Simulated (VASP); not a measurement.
# BaWO4 (I4_1/a) in VASP: single point with r2SCAN+D3(BJ)

Aim: the single point of BaWO4 with r2SCAN+D3(BJ).

All numbers are computed with VASP 6.6.1; they aren't measurements. Logs are shortened: lines on timing, memory, paths and dates and some standing lists are left out, and cuts for length are marked.

## 1. The cell of the first run

Symmetry: I4_1/a, No. 88, tetragonal system. Conventional cell: a = 5.667 Å, b = 5.667 Å, c = 12.739 Å, α = 90.00°, β = 90.00°, γ = 90.00°. Ba (site symmetry -4) has 8 O at 2.76 to 2.80 Å within 3.6 Å. W (site symmetry -4) has 4 O at 1.79 Å within 2.4 Å. Within 2.4 Å of O (site symmetry 1) lie 1 W at 1.79 Å.

## 2. Single point, r2SCAN+D3(BJ)

POSCAR

```
BaWO4
1.0
   -2.8333659000      2.8333659000      6.3692668700
    2.8333659000     -2.8333659000      6.3692668700
    2.8333659000      2.8333659000     -6.3692668700
Ba W O
2 2 8
Direct
    0.2500000000      0.7500000000      0.5000000000
    0.5000000000      0.5000000000      0.0000000000
    0.7500000000      0.2500000000      0.5000000000
    0.0000000000      0.0000000000      0.0000000000
    0.1521447700      0.0468918600      0.3562399500
    0.6906519100      0.7959048200      0.6437600500
    0.0593480900      0.4540951800      0.8562399500
    0.5459048200      0.4021447700      0.6052529100
    0.2040951800      0.8478552300      0.8947470900
    0.9531081400      0.3093480900      0.1052529100
    0.7968918600      0.9406519100      0.3947470900
    0.5978552300      0.2031081400      0.1437600500
```

INCAR.step1

```
SYSTEM = BaWO4
PREC = Accurate
ENCUT = 520
ISMEAR = 0
SIGMA = 0.01
LREAL = .False.
LASPH = .True.
NELM = 80
NBANDS = 60
GGA = PE
ALGO = Normal
EDIFF = 1E-4
LWAVE = .True.
LCHARG = .False.
```

INCAR.step2

```
SYSTEM = BaWO4
PREC = Accurate
ENCUT = 520
EDIFF = 1E-6
ISMEAR = 0
SIGMA = 0.01
LREAL = .False.
LASPH = .True.
NELM = 80
ALGO = Normal
ISIF = 2
LWAVE = .False.
LCHARG = .False.
METAGGA = R2SCAN
LMIXTAU = .True.
IVDW = 12
VDW_S6 = 1.0
VDW_S8 = 0.78981345
VDW_A1 = 0.49484001
VDW_A2 = 5.73083694
NBANDS = 60
ISTART = 1
```

KPOINTS

```
regular mesh
0
Gamma
  5 5 5
  0 0 0
```

Potentials or basis: VASP PAW PBE potentials, release 64 (Ba_sv, W_sv, O).

Run with:

```
cat potpaw_PBE.64/Ba_sv/POTCAR potpaw_PBE.64/W_sv/POTCAR potpaw_PBE.64/O/POTCAR > POTCAR
cp INCAR.step1 INCAR
mpirun -np 1 vasp_std > vasp.out
cp INCAR.step2 INCAR
mpirun -np 1 vasp_std > vasp.out
```

OUTCAR:

```text
SYSTEM = BaWO4
   PREC = Accurate
   ENCUT = 520
   EDIFF = 1E-6
   ISMEAR = 0
   LREAL = .False.
   LASPH = .True.
   NELM = 80
   ISIF = 2
   METAGGA = R2SCAN
   IVDW = 12
   ISTART = 1
 IVDW          = 12

 ion  position               nearest neighbor table
   1  0.250  0.750  0.500-  10 2.76   6 2.76   9 2.76   5 2.76  12 2.80   8 2.80   7 2.80  11 2.80
                             3 4.01   3 4.01   3 4.01   3 4.01   2 4.26   2 4.26   2 4.26   2 4.26
   2  0.500  0.500  0.000-  11 2.76   8 2.76   7 2.76  12 2.76   6 2.80   9 2.80   5 2.80  10 2.80
                             4 4.01   4 4.01   4 4.01   4 4.01   1 4.26   1 4.26   1 4.26   1 4.26
   3  0.750  0.250  0.500-   7 1.79   8 1.79  11 1.79  12 1.79   1 4.01   1 4.01   1 4.01   1 4.01

   4  0.000  0.000  0.000-   5 1.79   6 1.79   9 1.79  10 1.79   2 4.01   2 4.01   2 4.01   2 4.01

   5  0.152  0.047  0.356-   4 1.79   1 2.76   2 2.80
   6  0.691  0.796  0.644-   4 1.79   1 2.76   2 2.80
   7  0.059  0.454  0.856-   3 1.79   2 2.76   1 2.80
   8  0.546  0.402  0.605-   3 1.79   2 2.76   1 2.80
   9  0.204  0.848  0.895-   4 1.79   1 2.76   2 2.80
  10  0.953  0.309  0.105-   4 1.79   1 2.76   2 2.80
  11  0.797  0.941  0.395-   3 1.79   2 2.76   1 2.80
  12  0.598  0.203  0.144-   3 1.79   2 2.76   1 2.80

  LATTYP: Found a body centered tetragonal cell.
 ALAT       =     5.6667318000
 C/A-ratio  =     2.2479507041

  Lattice vectors:

 A1 = (  -2.8333659000,   2.8333659000,   6.3692668700)
 A2 = (   2.8333659000,  -2.8333659000,   6.3692668700)
 A3 = (   2.8333659000,   2.8333659000,  -6.3692668700)

Analysis of symmetry for initial positions (statically):
=====================================================================
 Subroutine PRICEL returns:
 Original cell was already a primitive cell.

 Routine SETGRP: Setting up the symmetry group for a
 body centered tetragonal supercell.

 Subroutine GETGRP returns: Found  8 space group operations
 (whereof  4 operations were pure point group operations)
 out of a pool of 16 trial point group operations.

The static configuration has the point symmetry S_4 .
 The point group associated with its full space group is C_4h.

Analysis of symmetry for dynamics (positions and initial velocities):
=====================================================================
 Subroutine PRICEL returns:
 Original cell was already a primitive cell.

 Routine SETGRP: Setting up the symmetry group for a
 body centered tetragonal supercell.

 Subroutine GETGRP returns: Found  8 space group operations
 (whereof  4 operations were pure point group operations)
 out of a pool of 16 trial point group operations.

The dynamic configuration has the point symmetry S_4 .
 The point group associated with its full space group is C_4h.

 Subroutine INISYM returns: Found  8 space group operations
 (whereof  4 operations are pure point group operations),
 and found     1 'primitive' translations

----------------------------------------------------------------------------------------

                                     Primitive cell

  volume of cell :     204.5289

  direct lattice vectors                    reciprocal lattice vectors
    -2.833365900  2.833365900  6.369266870     0.000000000  0.176468560  0.078501971
     2.833365900 -2.833365900  6.369266870     0.176468560  0.000000000  0.078501971
     2.833365900  2.833365900 -6.369266870     0.176468560  0.176468560  0.000000000

  length of vectors
     7.524857813  7.524857813  7.524857813     0.193141689  0.193141689  0.249564231

  position of ions in fractional coordinates (direct lattice)
     0.250000000  0.750000000  0.500000000
     0.500000000  0.500000000  0.000000000
     0.750000000  0.250000000  0.500000000
     0.000000000  0.000000000  0.000000000
     0.152144770  0.046891860  0.356239950
     0.690651910  0.795904820  0.643760050
     0.059348090  0.454095180  0.856239950
     0.545904820  0.402144770  0.605252910
     0.204095180  0.847855230  0.894747090
     0.953108140  0.309348090  0.105252910
     0.796891860  0.940651910  0.394747090
     0.597855230  0.203108140  0.143760050

  ion indices of the primitive-cell ions
   primitive index   ion index
                 1           1
                 2           2
                 3           3
                 4           4
                 5           5
                 6           6
                 7           7
                 8           8
                 9           9
                10          10
                11          11
                12          12

----------------------------------------------------------------------------------------

 KPOINTS: regular mesh

Automatic generation of k-mesh.
 Grid dimensions read from file:
 generate k-points for:    5    5    5

 Generating k-lattice:

  Cartesian coordinates                     Fractional coordinates (reciprocal lattice)
     0.000000000  0.035293712  0.015700394     0.200000000  0.000000000 -0.000000000
     0.035293712  0.000000000  0.015700394     0.000000000  0.200000000 -0.000000000
     0.035293712  0.035293712  0.000000000     0.000000000  0.000000000  0.200000000

  Length of vectors
     0.038628338  0.038628338  0.049912846

  Shift w.r.t. Gamma in fractional coordinates (k-lattice)
     0.000000000  0.000000000  0.000000000

 Subroutine IBZKPT returns following result:
 ===========================================

 Found     21 irreducible k-points:

 Following reciprocal coordinates:
            Coordinates               Weight
  0.000000  0.000000  0.000000      1.000000
  0.200000 -0.000000  0.000000      8.000000
  0.400000  0.000000  0.000000      8.000000
  0.200000  0.200000  0.000000      8.000000
  0.400000  0.200000 -0.000000      8.000000
 -0.400000 -0.200000 -0.400000      8.000000
[... 13 lines left out ...]
 -0.400000  0.400000  0.400000      4.000000
 -0.400000 -0.400000  0.400000      2.000000
   k-points           NKPTS =     21   k-points in BZ     NKDIM =     21   number of bands    NBANDS=     60
   number of dos      NEDOS =    301   number of ions     NIONS =     12
   total plane-waves  NPLWV = 175616
   dimension x,y,z NGX =    56 NGY =   56 NGZ =   56
   dimension x,y,z NGXF=   112 NGYF=  112 NGZF=  112
   ions per type =               2   2   8
   NGX,Y,Z   is equivalent  to a cutoff of  12.37, 12.37, 12.37 a.u.
   NGXF,Y,Z  is equivalent  to a cutoff of  24.74, 24.74, 24.74 a.u.
 SYSTEM =  BaWO4
   PREC   = accura    normal or accurate (medium, high low for compatibility)
   ISTART =      1    job   : 0-new  1-cont  2-samecut
   ICHARG =      0    charge: 1-file 2-atom 10-const
   ISPIN  =      1    spin polarized calculation?
   LNONCOLLINEAR =      F non collinear calculations
   LSORBIT =      F    spin-orbit coupling
   LASPH  =      T    aspherical Exc in radial PAW
   ENCUT  =  520.0 eV  38.22 Ry    6.18 a.u.  13.99 13.99 13.99*2*pi/ulx,y,z
   NELM   =     80;   NELMIN=  2; NELMDL=  0     # of ELM steps
   EDIFF  = 0.1E-05   stopping-criterion for ELM
   LREAL  =      F    real-space projection
   EDIFFG = 0.1E-04   stopping-criterion for IOM
   NSW    =      0    number of steps for IOM
   IBRION =     -1    ionic relax: 0-MD 1-quasi-New 2-CG
   NFREE  =      0    steps in history (QN), initial steepest desc. (CG)
   ISIF   =      2    stress and relaxation
   ISYM   =      2    0-nonsym 1-usesym 2-fastsym
   POTIM  = 0.5000    time-step for ionic-motion
   TEBEG  =    0.0;   TEEND  =   0.0 temperature during run
   PSTRESS=    0.0 pullay stress
   NELECT =      96.0000    total number of electrons
   NUPDOWN=      -1.0000    fix difference up-down
   EMIN   =  10.00;   EMAX   =-10.00  energy-range for DOS
   EFERMI =   0.00;   METHOD = LEGACY
   ISMEAR =     0;   SIGMA  =   0.01  broadening in eV -4-tet -1-fermi 0-gaus
   EFERMI_NEDOS =   21; number of points for ismear=-14 and -15
   IALGO  =     38    algorithm
   IMIX   =      4    mixing-type and parameters
     AMIX     =   0.40;   BMIX     =  1.00
     AMIX_MAG =   1.60;   BMIX_MAG =  1.00
  volume/ion in A,a.u.               =      17.04       115.02
  Fermi-wavevector in a.u.,A,eV,Ry     =   1.272273  2.404247 22.023460  1.618679
  Thomas-Fermi vector in A             =   2.405160
   LORBIT       =      0    0 simple, 1 ext, 2 COOP (PROOUT), +10 PAW based schemes
   METAGGA = R2SCAN    functional components
   LHFCALC =     F    Hartree Fock is set to
   AEXX    =    0.0000 exact exchange contribution
   IVDW    =    12    specifies the selected vdW correction
   LEPSILON=     F    determine dielectric tensor
   LRPA    =     F    only Hartree local field effects (RPA)
 non-spin polarized calculation
 Gauss-broadening in eV      SIGMA  =   0.01
  energy-cutoff  :      520.00
  volume of cell :      204.53
 maximum number of plane-waves:      5536
   NGX = 27   NGY = 27   NGZ = 27

 number of electron      96.0000006 magnetization

 Free energy of the ion-electron system (eV)
  ---------------------------------------------------
  ext. energy  EPLUGINS =         0.00000000
  ---------------------------------------------------
  free energy    TOTEN  =      -237.31593722 eV

  energy without entropy =     -237.31593722  energy(sigma->0) =     -237.31593722

 E-fermi :   0.4309     XC(G=0): -10.1287

 val. band max:        0.2203076660   @ k =   0.0000   0.0000   0.0000
 cond. band min:       5.3657931291   @ k =  -0.4000  -0.4000   0.4000
 fundamental gap:      5.1454854631
 Fermi energy:         0.4308619193

 k-point     1 :       0.0000    0.0000    0.0000
  band No.  band energies     occupation
      1     -74.8444      2.00000
      2     -74.8443      2.00000
      3     -38.5800      2.00000
      4     -38.5800      2.00000
      5     -38.5785      2.00000
      6     -38.5785      2.00000
[... 52 lines left out ...]
     59       7.8262      0.00000
     60       8.1165      0.00000

 k-point     2 :       0.2000   -0.0000    0.0000
  band No.  band energies     occupation
      1     -74.8444      2.00000
      2     -74.8443      2.00000
      3     -38.5802      2.00000
      4     -38.5800      2.00000
      5     -38.5787      2.00000
      6     -38.5782      2.00000
[... 52 lines left out ...]
     59       8.0186      0.00000
     60       8.1840      0.00000

 k-point     3 :       0.4000    0.0000    0.0000
  band No.  band energies     occupation
      1     -74.8443      2.00000
      2     -74.8443      2.00000
      3     -38.5805      2.00000
      4     -38.5801      2.00000
      5     -38.5789      2.00000
      6     -38.5779      2.00000
[... 1123 lines left out ...]
     59       7.9465      0.00000
     60       8.0064      0.00000

 k-point    21 :      -0.4000   -0.4000    0.4000
  band No.  band energies     occupation
      1     -74.8443      2.00000
      2     -74.8443      2.00000
      3     -38.5810      2.00000
      4     -38.5810      2.00000
      5     -38.5774      2.00000
      6     -38.5774      2.00000
[... 52 lines left out ...]
     59       7.9061      0.00000
     60       8.0095      0.00000

------------------------ aborting loop because EDIFF is reached ----------------------------------------

 Edisp (eV)   -0.96035

 E8    (eV) :    -0.3459

  FORCE on cell =-STRESS in cart. coord.  units (eV):
  Direction    XX          YY          ZZ          XY          YZ          ZX
  --------------------------------------------------------------------------------------
  -------------------------------------------------------------------------------------
  Total      -0.93893    -0.93893    -0.87354     0.00000     0.00000     0.00000
  in kB      -7.35509    -7.35509    -6.84290     0.00001     0.00000     0.00000
  external pressure =       -7.18 kB  Pullay stress =        0.00 kB

 VOLUME and BASIS-vectors are now :
 -----------------------------------------------------------------------------
  energy-cutoff  :      520.00
  volume of cell :      204.53
      direct lattice vectors                 reciprocal lattice vectors
    -2.833365900  2.833365900  6.369266870     0.000000000  0.176468560  0.078501971
     2.833365900 -2.833365900  6.369266870     0.176468560  0.000000000  0.078501971
     2.833365900  2.833365900 -6.369266870     0.176468560  0.176468560  0.000000000

 POSITION                                       TOTAL-FORCE (eV/Angst)
 -----------------------------------------------------------------------------------
      2.83337      0.00000      3.18463         0.000000      0.000000     -0.000000
      0.00000      0.00000      6.36927         0.000000      0.000000     -0.000000
      0.00000      2.83337      3.18463         0.000000      0.000000     -0.000000
      0.00000      0.00000      0.00000         0.000000     -0.000000     -0.000000
      0.71114      1.30758     -1.00127        -0.009432     -0.022349      0.002706
      2.12223      1.52579      5.36800         0.009432      0.022349      0.002706
      3.54450      1.30758     -2.18336        -0.009432     -0.022349     -0.002706
      1.30758      2.12223      2.18336        -0.022349      0.009432      0.002706
      4.35915      0.71114      1.00127         0.022349     -0.009432     -0.002706
     -1.52579      2.12223      7.37054        -0.022349      0.009432     -0.002706
      1.52579      0.71114      8.55263         0.022349     -0.009432      0.002706
     -0.71114      1.52579      4.18590         0.009432      0.022349     -0.002706
 -----------------------------------------------------------------------------------
    total drift:                               -0.000000      0.000000      0.000000

  FREE ENERGIE OF THE ION-ELECTRON SYSTEM (eV)
  ---------------------------------------------------
  free  energy   TOTEN  =      -238.2762910540 eV

  energy  without entropy=     -238.2762910540  energy(sigma->0) =     -238.27629105
```

Run time: 24 min. Hardware: 1 thread of Intel Xeon Platinum 8259CL at 2.50GHz (Skylake/Cascade Lake), shared host; peak memory 0.6 GiB.

Results:

| Property | Result |
| --- | --- |
| Free energy | -238.2763 eV |
| Pressure | -0.7 GPa |
| Largest force | 0.024 eV/Å |
| Band gap on the k mesh | 5.15 eV (least direct gap 5.16 eV) |
| Dispersion energy per atom | -0.080 eV |

Forces on the atoms (eV/Å):
```
Ba   0.000  0.000  0.000
Ba   0.000  0.000  0.000
W    0.000  0.000  0.000
W    0.000  0.000  0.000
O   -0.009 -0.022  0.003
O    0.009  0.022  0.003
O   -0.009 -0.022 -0.003
O   -0.022  0.009  0.003
O    0.022 -0.009 -0.003
O   -0.022  0.009 -0.003
O    0.022 -0.009  0.003
O    0.009  0.022 -0.003
```

Caveat: three body term missing; the PAW data sets were made with another functional, which shifts forces and pressure a little; spin-orbit coupling is left out, which moves the levels of the heavy elements; an odd mesh through Γ misses points on the zone boundary, where band edges can lie.
